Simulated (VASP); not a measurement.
# TiO2 (Anatase) (I4_1/amd) in VASP: single point with PBE

Aim: the single point of TiO2 (Anatase) with PBE.

Everything below comes from runs of VASP 6.6.1. Logs are shortened: lines on timing, memory, paths and dates and some standing lists are left out, and cuts for length are marked.

**1. The cell of the first run**

It takes space group I4_1/amd (No. 141, tetragonal). Conventional cell: a = 3.799 Å, b = 3.799 Å, c = 9.700 Å, α = 90.00°, β = 90.00°, γ = 90.00°. Around Ti (site symmetry -4m2) lie 6 O at 1.95 to 2.00 Å. Around O (site symmetry 2mm) lie 3 Ti at 1.95 to 2.00 Å.

**2. Single point, PBE (relaxed cell)**

The input, INCAR:

```
PREC = Accurate ; ENCUT = 520
EDIFF = 1E-6 ; ISMEAR = 0
SIGMA = 0.01 ; LREAL = False
LASPH = True ; NELM = 80
ALGO = Normal ; ISIF = 2
LWAVE = False ; LCHARG = False
GGA = PE ; NBANDS = 33
LUSENCCL = False
```

The input, KPOINTS:

```
Automatic mesh
0
Gamma
  6 6 6
```

The input, POSCAR:

```
TiO2
1.0
   -1.8994427693      1.8994427693      4.8500949441
    1.8994427693     -1.8994427693      4.8500949441
    1.8994427693      1.8994427693     -4.8500949441
Ti O
2 4
Direct
    0.0000000000      0.0000000000      0.0000000000
    0.7500000000      0.2500000000      0.5000000000
    0.2064600904      0.2064600904      0.0000000000
    0.9564600904      0.4564600904      0.5000000000
    0.5435399096      0.0435399096      0.5000000000
    0.7935399096      0.7935399096      0.0000000000
```

Potentials or basis: VASP PAW PBE potentials, release 64 (Ti_sv, O).

Launch:

```
$ cat potpaw_PBE.64/Ti_sv/POTCAR potpaw_PBE.64/O/POTCAR > POTCAR
$ mpirun -np 1 vasp_std > vasp.out
```

OUTCAR:

```text
PREC = Accurate
   ENCUT = 520
   EDIFF = 1E-6
   ISMEAR = 0
   LREAL = False
   LASPH = True
   NELM = 80
   ISIF = 2
   GGA = PE

 ion  position               nearest neighbor table
   1  0.000  0.000  0.000-   4 1.95   5 1.95   5 1.95   4 1.95   3 2.00   6 2.00
   2  0.750  0.250  0.500-   3 1.95   6 1.95   6 1.95   3 1.95   4 2.00   5 2.00
   3  0.206  0.206  0.000-   2 1.95   2 1.95   1 2.00
   4  0.956  0.456  0.500-   1 1.95   1 1.95   2 2.00
   5  0.544  0.044  0.500-   1 1.95   1 1.95   2 2.00
   6  0.794  0.794  0.000-   2 1.95   2 1.95   1 2.00

  LATTYP: Found a body centered tetragonal cell.
 ALAT       =     3.7988855386
 C/A-ratio  =     2.5534304179

  Lattice vectors:

 A1 = (  -1.8994427693,   1.8994427693,   4.8500949441)
 A2 = (   1.8994427693,  -1.8994427693,   4.8500949441)
 A3 = (   1.8994427693,   1.8994427693,  -4.8500949441)

Analysis of symmetry for initial positions (statically):
=====================================================================
 Subroutine PRICEL returns:
 Original cell was already a primitive cell.

 Routine SETGRP: Setting up the symmetry group for a
 body centered tetragonal supercell.

 Subroutine GETGRP returns: Found 16 space group operations
 (whereof  8 operations were pure point group operations)
 out of a pool of 16 trial point group operations.

The static configuration has the point symmetry D_2d.
 The point group associated with its full space group is D_4h.

Analysis of symmetry for dynamics (positions and initial velocities):
=====================================================================
 Subroutine PRICEL returns:
 Original cell was already a primitive cell.

 Routine SETGRP: Setting up the symmetry group for a
 body centered tetragonal supercell.

 Subroutine GETGRP returns: Found 16 space group operations
 (whereof  8 operations were pure point group operations)
 out of a pool of 16 trial point group operations.

The dynamic configuration has the point symmetry D_2d.
 The point group associated with its full space group is D_4h.

 Subroutine INISYM returns: Found 16 space group operations
 (whereof  8 operations are pure point group operations),
 and found     1 'primitive' translations

----------------------------------------------------------------------------------------

                                     Primitive cell

  volume of cell :      69.9943

  direct lattice vectors                    reciprocal lattice vectors
    -1.899442769  1.899442769  4.850094944     0.000000000  0.263235096  0.103090765
     1.899442769 -1.899442769  4.850094944     0.263235096  0.000000000  0.103090765
     1.899442769  1.899442769 -4.850094944     0.263235096  0.263235096  0.000000000

  length of vectors
     5.544293159  5.544293159  5.544293159     0.282702002  0.282702002  0.372270643

  position of ions in fractional coordinates (direct lattice)
     0.000000000  0.000000000  0.000000000
     0.750000000  0.250000000  0.500000000
     0.206460090  0.206460090  0.000000000
     0.956460090  0.456460090  0.500000000
     0.543539910  0.043539910  0.500000000
     0.793539910  0.793539910  0.000000000

  ion indices of the primitive-cell ions
   primitive index   ion index
                 1           1
                 2           2
                 3           3
                 4           4
                 5           5
                 6           6

----------------------------------------------------------------------------------------

 KPOINTS: Automatic mesh

Automatic generation of k-mesh.
 Grid dimensions read from file:
 generate k-points for:    6    6    6

 Generating k-lattice:

  Cartesian coordinates                     Fractional coordinates (reciprocal lattice)
     0.000000000  0.043872516  0.017181794     0.166666667  0.000000000 -0.000000000
     0.043872516  0.000000000  0.017181794     0.000000000  0.166666667 -0.000000000
     0.043872516  0.043872516  0.000000000     0.000000000  0.000000000  0.166666667

  Length of vectors
     0.047117000  0.047117000  0.062045107

  Shift w.r.t. Gamma in fractional coordinates (k-lattice)
     0.000000000  0.000000000  0.000000000

 Subroutine IBZKPT returns following result:
 ===========================================

 Found     30 irreducible k-points:

 Following reciprocal coordinates:
            Coordinates               Weight
  0.000000  0.000000  0.000000      1.000000
  0.166667  0.000000  0.000000      8.000000
  0.333333  0.000000  0.000000      8.000000
  0.500000  0.000000  0.000000      4.000000
  0.166667  0.166667  0.000000      8.000000
  0.333333  0.166667  0.000000     16.000000
[... 16 lines left out ...]
 -0.333333 -0.333333  0.166667      8.000000
 -0.166667 -0.333333  0.166667      8.000000
 [... further k-points ...]
   k-points           NKPTS =     30   k-points in BZ     NKDIM =     30   number of bands    NBANDS=     33
   number of dos      NEDOS =    301   number of ions     NIONS =      6
   total plane-waves  NPLWV =  74088
   dimension x,y,z NGX =    42 NGY =   42 NGZ =   42
   dimension x,y,z NGXF=    84 NGYF=   84 NGZF=   84
   ions per type =               2   4
   NGX,Y,Z   is equivalent  to a cutoff of  12.59, 12.59, 12.59 a.u.
   NGXF,Y,Z  is equivalent  to a cutoff of  25.19, 25.19, 25.19 a.u.
 SYSTEM =  unknown system
   PREC   = accura    normal or accurate (medium, high low for compatibility)
   ISTART =      0    job   : 0-new  1-cont  2-samecut
   ICHARG =      2    charge: 1-file 2-atom 10-const
   ISPIN  =      1    spin polarized calculation?
   LNONCOLLINEAR =      F non collinear calculations
   LSORBIT =      F    spin-orbit coupling
   LASPH  =      T    aspherical Exc in radial PAW
   ENCUT  =  520.0 eV  38.22 Ry    6.18 a.u.  10.31 10.31 10.31*2*pi/ulx,y,z
   NELM   =     80;   NELMIN=  2; NELMDL= -5     # of ELM steps
   EDIFF  = 0.1E-05   stopping-criterion for ELM
   LREAL  =      F    real-space projection
   EDIFFG = 0.1E-04   stopping-criterion for IOM
   NSW    =      0    number of steps for IOM
   IBRION =     -1    ionic relax: 0-MD 1-quasi-New 2-CG
   NFREE  =      0    steps in history (QN), initial steepest desc. (CG)
   ISIF   =      2    stress and relaxation
   ISYM   =      2    0-nonsym 1-usesym 2-fastsym
   POTIM  = 0.5000    time-step for ionic-motion
   TEBEG  =    0.0;   TEEND  =   0.0 temperature during run
   PSTRESS=    0.0 pullay stress
   NELECT =      48.0000    total number of electrons
   NUPDOWN=      -1.0000    fix difference up-down
   EMIN   =  10.00;   EMAX   =-10.00  energy-range for DOS
   EFERMI =   0.00;   METHOD = LEGACY
   ISMEAR =     0;   SIGMA  =   0.01  broadening in eV -4-tet -1-fermi 0-gaus
   EFERMI_NEDOS =   21; number of points for ismear=-14 and -15
   IALGO  =     38    algorithm
   IMIX   =      4    mixing-type and parameters
     AMIX     =   0.40;   BMIX     =  1.00
     AMIX_MAG =   1.60;   BMIX_MAG =  1.00
  volume/ion in A,a.u.               =      11.67        78.72
  Fermi-wavevector in a.u.,A,eV,Ry     =   1.443669  2.728139 28.357001  2.084181
  Thomas-Fermi vector in A             =   2.562051
   LORBIT       =      0    0 simple, 1 ext, 2 COOP (PROOUT), +10 PAW based schemes
   GGA     = PE    functional components
   LHFCALC =     F    Hartree Fock is set to
   AEXX    =    0.0000 exact exchange contribution
   IVDW    =     0    specifies the selected vdW correction
   LEPSILON=     F    determine dielectric tensor
   LRPA    =     F    only Hartree local field effects (RPA)
 non-spin polarized calculation
 Gauss-broadening in eV      SIGMA  =   0.01
  energy-cutoff  :      520.00
  volume of cell :       69.99
 maximum number of plane-waves:      1899
 NGX is ok and might be reduce to    42
   NGX = 21   NGY = 21   NGZ = 21

 number of electron      47.9999996 magnetization

 Free energy of the ion-electron system (eV)
  ---------------------------------------------------
  ext. energy  EPLUGINS =         0.00000000
  ---------------------------------------------------
  free energy    TOTEN  =       -53.86487223 eV

  energy without entropy =      -53.86487223  energy(sigma->0) =      -53.86487223

 E-fermi :   3.1622     XC(G=0): -10.5922

 val. band max:        3.0979405610   @ k =   0.5000   0.5000   0.0000
 cond. band min:       5.2539147495   @ k =   0.0000   0.0000   0.0000
 fundamental gap:      2.1559741885
 Fermi energy:         3.1621662994

 k-point     1 :       0.0000    0.0000    0.0000
  band No.  band energies     occupation
      1     -53.3149      2.00000
      2     -53.2639      2.00000
      3     -29.7436      2.00000
      4     -29.5251      2.00000
      5     -29.5251      2.00000
      6     -29.4637      2.00000
[... 25 lines left out ...]
     32       8.2019      0.00000
     33       8.3433      0.00000

 k-point     2 :       0.1667    0.0000    0.0000
  band No.  band energies     occupation
      1     -53.3119      2.00000
      2     -53.2659      2.00000
      3     -29.7366      2.00000
      4     -29.5553      2.00000
      5     -29.5272      2.00000
      6     -29.4764      2.00000
[... 25 lines left out ...]
     32       8.6236      0.00000
     33       8.8999      0.00000

 k-point     3 :       0.3333    0.0000    0.0000
  band No.  band energies     occupation
      1     -53.3047      2.00000
      2     -53.2710      2.00000
      3     -29.7230      2.00000
      4     -29.6132      2.00000
      5     -29.5307      2.00000
      6     -29.4952      2.00000
[... 25 lines left out ...]
     32       8.9798      0.00000
     33       9.3371      0.00000

 k-point     4 :       0.5000    0.0000    0.0000
  band No.  band energies     occupation
      1     -53.3001      2.00000
      2     -53.2746      2.00000
      3     -29.7150      2.00000
      4     -29.6438      2.00000
      5     -29.5322      2.00000
      6     -29.4996      2.00000
[... 673 lines left out ...]
     32       9.0276      0.00000
     33       9.1401      0.00000

 k-point    23 :      -0.3333   -0.3333    0.1667
  band No.  band energies     occupation
      1     -53.2994      2.00000
      2     -53.2773      2.00000
      3     -29.6725      2.00000
      4     -29.5920      2.00000
      5     -29.5500      2.00000
      6     -29.4928      2.00000
[... 25 lines left out ...]
     32       8.9520      0.00000
     33       9.4267      0.00000

 k-point    24 :      -0.1667   -0.3333    0.1667
  band No.  band energies     occupation
      1     -53.3058      2.00000
      2     -53.2720      2.00000
      3     -29.6969      2.00000
      4     -29.5679      2.00000
      5     -29.5354      2.00000
      6     -29.4708      2.00000
[... 25 lines left out ...]
     32       8.7491      0.00000
     33       8.7988      0.00000

 [... further k-points ...]
[... 5 lines left out ...]
  --------------------------------------------------------------------------------------
  -------------------------------------------------------------------------------------
  Total        0.2801092      0.2801092      0.3057891      0.0000000      0.0000000      0.0000000
  in kB        6.4117319      6.4117319      6.9995474      0.0000000      0.0000000      0.0000000
  external PRESSURE =       6.6076704 kB  Pullay stress =       0.0000000 kB

 VOLUME and BASIS-vectors are now :
 -----------------------------------------------------------------------------
  energy-cutoff  :      520.00
  volume of cell :       69.99
      direct lattice vectors                 reciprocal lattice vectors
    -1.899442769  1.899442769  4.850094944     0.000000000  0.263235096  0.103090765
     1.899442769 -1.899442769  4.850094944     0.263235096  0.000000000  0.103090765
     1.899442769  1.899442769 -4.850094944     0.263235096  0.263235096  0.000000000

 POSITION                                       TOTAL-FORCE (eV/Angst)
 -----------------------------------------------------------------------------------
      0.00000      0.00000      0.00000        -0.000000      0.000000      0.000000
      0.00000      1.89944      2.42505         0.000000     -0.000000      0.000000
      0.00000      0.00000      2.00270         0.000000     -0.000000      0.017838
      0.00000      1.89944      4.42775        -0.000000      0.000000      0.017838
     -0.00000      1.89944      0.42235        -0.000000      0.000000     -0.017838
      0.00000      0.00000      7.69749         0.000000     -0.000000     -0.017838
 -----------------------------------------------------------------------------------
    total drift:                               -0.000000     -0.000000      0.000000

  FREE ENERGIE OF THE ION-ELECTRON SYSTEM (eV)
  ---------------------------------------------------
  free  energy   TOTEN  =       -53.8648722283 eV

  energy  without entropy=      -53.8648722283  energy(sigma->0) =      -53.86487223
```

Run time: 88 s. Hardware: 1 × NVIDIA H100 80GB with 1 thread of AMD EPYC 7R13 (Zen 3), shared host; peak memory 1.3 GiB.

Results:

```yaml
Free_energy: -53.8649 eV
Pressure: 0.7 GPa
Largest_force: 0.018 eV/Å
Band_gap_on_the_k_mesh: 2.16 eV, indirect (least direct gap 2.41 eV)
```

Forces in eV/Å, atoms in the order of the input:
```
Ti   0.000  0.000  0.000
Ti   0.000  0.000  0.000
O    0.000  0.000  0.018
O    0.000  0.000  0.018
O    0.000  0.000 -0.018
O    0.000  0.000 -0.018
```
